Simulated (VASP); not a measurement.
# La3In (Pm-3m) in VASP: further runs

Runs on La3In. Level: PBE. Tasks: single point.

Everything below comes from runs of VASP 6.6.1. Logs are shortened: lines on timing, memory, paths and dates and some standing lists are left out, and cuts for length are marked.

### Step 1. The crystal as given

Symmetry: Pm-3m, No. 221, cubic system. Conventional cell: a = 5.044 Å, b = 5.044 Å, c = 5.044 Å, α = 90.00°, β = 90.00°, γ = 90.00°. La (site symmetry 4/mmm) is surrounded by 8 La at 3.57 Å and 4 In at 3.57 Å. In (site symmetry m-3m) has 12 La at 3.57 Å as nearest neighbours.

### Step 2. Single point, PBE

INCAR reads:

```
SYSTEM = La3In
ALGO = Normal
EDIFF = 1E-6
ENCUT = 520
GGA = PE
ISIF = 2
ISMEAR = -1
LASPH = .True.
LCHARG = .False.
LREAL = .False.
LWAVE = .False.
NBANDS = 31
NELM = 60
PREC = Accurate
SIGMA = 0.1
```

KPOINTS reads:

```
k-points
0
Gamma
  4 4 4
  0 0 0
```

POSCAR reads:

```
La3In
1.0
    5.0436260000      0.0000000000      0.0000000000
    0.0000000000      5.0436260000      0.0000000000
    0.0000000000      0.0000000000      5.0436260000
La In
3 1
Direct
    0.0000000000      0.5000000000      0.5000000000
    0.5000000000      0.0000000000      0.5000000000
    0.5000000000      0.5000000000      0.0000000000
    0.0000000000      0.0000000000      0.0000000000
```

Potentials or basis: VASP PAW PBE potentials, release 64 (La, In_d).

Run with:

```sh
$ cat potpaw_PBE.64/La/POTCAR potpaw_PBE.64/In_d/POTCAR > POTCAR
$ mpirun -np 1 vasp_std > vasp.out
```

OUTCAR:

```text
SYSTEM = La3In
   EDIFF = 1E-6
   ENCUT = 520
   GGA = PE
   ISIF = 2
   ISMEAR = -1
   LASPH = .True.
   LREAL = .False.
   NELM = 60
   PREC = Accurate

 ion  position               nearest neighbor table
   1  0.000  0.500  0.500-   2 3.57   3 3.57   4 3.57   3 3.57   4 3.57   2 3.57   4 3.57   4 3.57
                             2 3.57   3 3.57   3 3.57   2 3.57
   2  0.500  0.000  0.500-   1 3.57   3 3.57   4 3.57   3 3.57   4 3.57   1 3.57   3 3.57   3 3.57
                             1 3.57   4 3.57   4 3.57   1 3.57
   3  0.500  0.500  0.000-   1 3.57   2 3.57   4 3.57   1 3.57   2 3.57   2 3.57   4 3.57   2 3.57
                             1 3.57   4 3.57   1 3.57   4 3.57
   4  0.000  0.000  0.000-   1 3.57   2 3.57   3 3.57   1 3.57   2 3.57   1 3.57   3 3.57   1 3.57
                             2 3.57   3 3.57   2 3.57   3 3.57

  LATTYP: Found a simple cubic cell.
 ALAT       =     5.0436260000

  Lattice vectors:

 A1 = (   5.0436260000,   0.0000000000,   0.0000000000)
 A2 = (   0.0000000000,   5.0436260000,   0.0000000000)
 A3 = (   0.0000000000,   0.0000000000,   5.0436260000)

Analysis of symmetry for initial positions (statically):
=====================================================================
 Subroutine PRICEL returns:
 Original cell was already a primitive cell.

 Routine SETGRP: Setting up the symmetry group for a
 simple cubic supercell.

 Subroutine GETGRP returns: Found 48 space group operations
 (whereof 48 operations were pure point group operations)
 out of a pool of 48 trial point group operations.

The static configuration has the point symmetry O_h .

Analysis of symmetry for dynamics (positions and initial velocities):
=====================================================================
 Subroutine PRICEL returns:
 Original cell was already a primitive cell.

 Routine SETGRP: Setting up the symmetry group for a
 simple cubic supercell.

 Subroutine GETGRP returns: Found 48 space group operations
 (whereof 48 operations were pure point group operations)
 out of a pool of 48 trial point group operations.

The dynamic configuration has the point symmetry O_h .

 Subroutine INISYM returns: Found 48 space group operations
 (whereof 48 operations are pure point group operations),
 and found     1 'primitive' translations

----------------------------------------------------------------------------------------

                                     Primitive cell

  volume of cell :     128.3006

  direct lattice vectors                    reciprocal lattice vectors
     5.043626000  0.000000000  0.000000000     0.198270054  0.000000000  0.000000000
     0.000000000  5.043626000  0.000000000     0.000000000  0.198270054  0.000000000
     0.000000000  0.000000000  5.043626000     0.000000000  0.000000000  0.198270054

  length of vectors
     5.043626000  5.043626000  5.043626000     0.198270054  0.198270054  0.198270054

  position of ions in fractional coordinates (direct lattice)
     0.000000000  0.500000000  0.500000000
     0.500000000  0.000000000  0.500000000
     0.500000000  0.500000000  0.000000000
     0.000000000  0.000000000  0.000000000

  ion indices of the primitive-cell ions
   primitive index   ion index
                 1           1
                 2           2
                 3           3
                 4           4

----------------------------------------------------------------------------------------

 KPOINTS: k-points

Automatic generation of k-mesh.
 Grid dimensions read from file:
 generate k-points for:    4    4    4

 Generating k-lattice:

  Cartesian coordinates                     Fractional coordinates (reciprocal lattice)
     0.049567514  0.000000000  0.000000000     0.250000000  0.000000000  0.000000000
     0.000000000  0.049567514  0.000000000     0.000000000  0.250000000  0.000000000
     0.000000000  0.000000000  0.049567514     0.000000000  0.000000000  0.250000000

  Length of vectors
     0.049567514  0.049567514  0.049567514

  Shift w.r.t. Gamma in fractional coordinates (k-lattice)
     0.000000000  0.000000000  0.000000000

 Subroutine IBZKPT returns following result:
 ===========================================

 Found     10 irreducible k-points:

 Following reciprocal coordinates:
            Coordinates               Weight
  0.000000  0.000000  0.000000      1.000000
  0.250000  0.000000  0.000000      6.000000
  0.500000  0.000000  0.000000      3.000000
  0.250000  0.250000  0.000000     12.000000
  0.500000  0.250000  0.000000     12.000000
  0.500000  0.500000  0.000000      3.000000
  0.250000  0.250000  0.250000      8.000000
  0.500000  0.250000  0.250000     12.000000
  0.500000  0.500000  0.250000      6.000000
  0.500000  0.500000  0.500000      1.000000
   k-points           NKPTS =     10   k-points in BZ     NKDIM =     10   number of bands    NBANDS=     31
   number of dos      NEDOS =    301   number of ions     NIONS =      4
   total plane-waves  NPLWV =  64000
   dimension x,y,z NGX =    40 NGY =   40 NGZ =   40
   dimension x,y,z NGXF=    80 NGYF=   80 NGZF=   80
   ions per type =               3   1
   NGX,Y,Z   is equivalent  to a cutoff of  13.18, 13.18, 13.18 a.u.
   NGXF,Y,Z  is equivalent  to a cutoff of  26.37, 26.37, 26.37 a.u.
 SYSTEM =  La3In
   PREC   = accura    normal or accurate (medium, high low for compatibility)
   ISTART =      0    job   : 0-new  1-cont  2-samecut
   ICHARG =      2    charge: 1-file 2-atom 10-const
   ISPIN  =      1    spin polarized calculation?
   LNONCOLLINEAR =      F non collinear calculations
   LSORBIT =      F    spin-orbit coupling
   LASPH  =      T    aspherical Exc in radial PAW
   ENCUT  =  520.0 eV  38.22 Ry    6.18 a.u.   9.38  9.38  9.38*2*pi/ulx,y,z
   NELM   =     60;   NELMIN=  2; NELMDL= -5     # of ELM steps
   EDIFF  = 0.1E-05   stopping-criterion for ELM
   LREAL  =      F    real-space projection
   EDIFFG = 0.1E-04   stopping-criterion for IOM
   NSW    =      0    number of steps for IOM
   IBRION =     -1    ionic relax: 0-MD 1-quasi-New 2-CG
   NFREE  =      0    steps in history (QN), initial steepest desc. (CG)
   ISIF   =      2    stress and relaxation
   ISYM   =      2    0-nonsym 1-usesym 2-fastsym
   POTIM  = 0.5000    time-step for ionic-motion
   TEBEG  =    0.0;   TEEND  =   0.0 temperature during run
   PSTRESS=    0.0 pullay stress
   NELECT =      46.0000    total number of electrons
   NUPDOWN=      -1.0000    fix difference up-down
   EMIN   =  10.00;   EMAX   =-10.00  energy-range for DOS
   EFERMI =   0.00;   METHOD = LEGACY
   ISMEAR =    -1;   SIGMA  =   0.10  broadening in eV -4-tet -1-fermi 0-gaus
   EFERMI_NEDOS =   21; number of points for ismear=-14 and -15
   IALGO  =     38    algorithm
   IMIX   =      4    mixing-type and parameters
     AMIX     =   0.40;   BMIX     =  1.00
     AMIX_MAG =   1.60;   BMIX_MAG =  1.00
  volume/ion in A,a.u.               =      32.08       216.45
  Fermi-wavevector in a.u.,A,eV,Ry     =   1.163013  2.197776 18.403230  1.352599
  Thomas-Fermi vector in A             =   2.299568
   LORBIT       =      0    0 simple, 1 ext, 2 COOP (PROOUT), +10 PAW based schemes
   GGA     = PE    functional components
   LHFCALC =     F    Hartree Fock is set to
   AEXX    =    0.0000 exact exchange contribution
   IVDW    =     0    specifies the selected vdW correction
   LEPSILON=     F    determine dielectric tensor
   LRPA    =     F    only Hartree local field effects (RPA)
 non-spin polarized calculation
  energy-cutoff  :      520.00
  volume of cell :      128.30
 maximum number of plane-waves:      3468
 NGX is ok and might be reduce to    40
   NGX = 19   NGY = 19   NGZ = 19

 number of electron      46.0000007 magnetization

 Free energy of the ion-electron system (eV)
  ---------------------------------------------------
  ext. energy  EPLUGINS =         0.00000000
  ---------------------------------------------------
  free energy    TOTEN  =       -18.49255937 eV

  energy without entropy =      -18.28631341  energy(sigma->0) =      -18.38943639

 E-fermi :   8.3463     XC(G=0):  -9.9836

 val. band max:        8.3358882079   @ k =   0.2500   0.2500   0.2500
 cond. band min:       8.4500431588   @ k =   0.5000   0.2500   0.2500
 fundamental gap:      0.1141549508
 Fermi energy:         8.3462866780

 k-point     1 :       0.0000    0.0000    0.0000
  band No.  band energies     occupation
      1     -24.4766      2.00000
      2     -24.1378      2.00000
      3     -24.1378      2.00000
      4      -8.7735      2.00000
      5      -8.7735      2.00000
      6      -8.7735      2.00000
[... 23 lines left out ...]
     30      10.2609      0.00000
     31      10.2666      0.00000

 k-point     2 :       0.2500    0.0000    0.0000
  band No.  band energies     occupation
      1     -24.4344      2.00000
      2     -24.1819      2.00000
      3     -24.1371      2.00000
      4      -8.6766      2.00000
      5      -8.6766      2.00000
      6      -8.6167      2.00000
[... 23 lines left out ...]
     30      10.2434      0.00000
     31      10.2608      0.00000

 k-point     3 :       0.5000    0.0000    0.0000
  band No.  band energies     occupation
      1     -24.3654      2.00000
      2     -24.2527      2.00000
      3     -24.1364      2.00000
      4      -8.5427      2.00000
      5      -8.5427      2.00000
      6      -8.2288      2.00000
[... 23 lines left out ...]
     30      10.0037      0.00000
     31      10.0094      0.00000

 k-point     4 :       0.2500    0.2500    0.0000
  band No.  band energies     occupation
      1     -24.3966      2.00000
      2     -24.1947      2.00000
      3     -24.1621      2.00000
      4      -8.7577      2.00000
      5      -8.5712      2.00000
      6      -8.3617      2.00000
[... 159 lines left out ...]
     30      10.2059      0.00000
     31      10.2533      0.00000

 k-point     9 :       0.5000    0.5000    0.2500
  band No.  band energies     occupation
      1     -24.2499      2.00000
      2     -24.2495      2.00000
      3     -24.2495      2.00000
      4      -9.0705      2.00000
      5      -8.6661      2.00000
      6      -8.4826      2.00000
[... 23 lines left out ...]
     30      10.1986      0.00000
     31      10.2017      0.00000

 k-point    10 :       0.5000    0.5000    0.5000
  band No.  band energies     occupation
      1     -24.2485      2.00000
      2     -24.2485      2.00000
      3     -24.2485      2.00000
      4      -9.2736      2.00000
      5      -8.6526      2.00000
      6      -8.6526      2.00000
[... 23 lines left out ...]
     30       9.9515      0.00000
     31       9.9653      0.00000

------------------------ aborting loop because EDIFF is reached ----------------------------------------

  FORCE on cell =-STRESS in cart. coord.  units (eV):
  Direction    XX          YY          ZZ          XY          YZ          ZX
  --------------------------------------------------------------------------------------
  -------------------------------------------------------------------------------------
  Total        0.7301421      0.7301421      0.7301421     -0.0000000     -0.0000000      0.0000000
  in kB        9.1177854      9.1177854      9.1177854     -0.0000000     -0.0000000      0.0000000
  external PRESSURE =       9.1177854 kB  Pullay stress =       0.0000000 kB

 VOLUME and BASIS-vectors are now :
 -----------------------------------------------------------------------------
  energy-cutoff  :      520.00
  volume of cell :      128.30
      direct lattice vectors                 reciprocal lattice vectors
     5.043626000  0.000000000  0.000000000     0.198270054  0.000000000  0.000000000
     0.000000000  5.043626000  0.000000000     0.000000000  0.198270054  0.000000000
     0.000000000  0.000000000  5.043626000     0.000000000  0.000000000  0.198270054

 POSITION                                       TOTAL-FORCE (eV/Angst)
 -----------------------------------------------------------------------------------
      0.00000      2.52181      2.52181         0.000000      0.000000      0.000000
      2.52181      0.00000      2.52181         0.000000      0.000000      0.000000
      2.52181      2.52181      0.00000         0.000000      0.000000      0.000000
      0.00000      0.00000      0.00000         0.000000      0.000000      0.000000
 -----------------------------------------------------------------------------------
    total drift:                                0.000000     -0.000000     -0.000000

  FREE ENERGIE OF THE ION-ELECTRON SYSTEM (eV)
  ---------------------------------------------------
  free  energy   TOTEN  =       -18.4925593671 eV

  energy  without entropy=      -18.2863134103  energy(sigma->0) =      -18.38943639
```

It took 60 s on 1 thread of Intel Xeon Platinum 8259CL at 2.50GHz (Skylake/Cascade Lake), shared host; peak memory 0.26 GiB.

Results:

```
Free energy            : -18.4926 eV
Pressure               : 0.9 GPa
Band gap on the k mesh : none (metal or under the smearing width)
```

Levels at points of the mesh, in eV from the Fermi level:
| k point | band 20 | band 21 | band 22 | band 23 | band 24 | band 25 | band 26 | band 27 |
| --- | --- | --- | --- | --- | --- | --- | --- | --- |
| (0.00, 0.00, 0.00) | -0.88 | -0.88 | -0.87 | -0.87 | -0.87 | 0.85 | 0.85 | 0.85 |
| (0.50, 0.00, 0.00) | -1.24 | -0.73 | -0.73 | -0.57 | 0.63 | 1.07 | 1.17 | 1.25 |
| (0.50, 0.50, 0.00) | -1.33 | -1.33 | -0.02 | -0.02 | 0.26 | 0.67 | 1.09 | 1.09 |
| (0.50, 0.50, 0.50) | -1.09 | -1.09 | 0.30 | 0.30 | 0.30 | 1.30 | 1.42 | 1.42 |

The run has no spin-orbit coupling, so splittings on La are missing.

### Step 3. Single point, PBE

INCAR reads:

```
PREC     = Accurate       # precision mode
ENCUT    = 520            # plane-wave cutoff, eV
EDIFF    = 1E-6           # SCF threshold, eV
ISMEAR   = -1             # smearing method
SIGMA    = 0.1            # smearing width, eV
LREAL    = False          # projectors in reciprocal space
LASPH    = True           # aspherical terms in the spheres
NELM     = 100            # most SCF steps
ALGO     = Normal         # electronic algorithm
ISIF     = 2              # what is computed and relaxed
LWAVE    = False          # write WAVECAR
LCHARG   = True           # write CHGCAR
GGA      = PE             # functional
LELF     = True           # ELF
LVHAR    = True         
NBANDS   = 31             # bands
```

KPOINTS reads:

```
regular mesh
0
Gamma
  4 4 4
```

POSCAR is that of step 2.

Potentials or basis: VASP PAW PBE potentials, release 64 (La, In_d).

Run with:

```sh
$ cat potpaw_PBE.64/La/POTCAR potpaw_PBE.64/In_d/POTCAR > POTCAR
$ mpirun -np 1 vasp_std > vasp.out
```

It took 65 s on 1 thread of Intel Xeon Platinum 8259CL at 2.50GHz (Skylake/Cascade Lake), shared host; peak memory 0.26 GiB.

It converged, with:

```
Free energy            : -18.4926 eV
Pressure               : 0.9 GPa
Band gap on the k mesh : none (metal or under the smearing width)
```

Levels at points of the mesh, in eV from the Fermi level:
```csv
k point,band 21,band 22,band 23,band 24,band 25,band 26
"(0.00, 0.00, 0.00)",-0.88,-0.87,-0.87,-0.87,0.85,0.85
"(0.50, 0.00, 0.00)",-0.73,-0.73,-0.57,0.63,1.07,1.17
"(0.50, 0.50, 0.00)",-1.33,-0.02,-0.02,0.26,0.67,1.09
"(0.50, 0.50, 0.50)",-1.09,0.30,0.30,0.30,1.30,1.42
```

The run has no spin-orbit coupling, so splittings on La are missing.
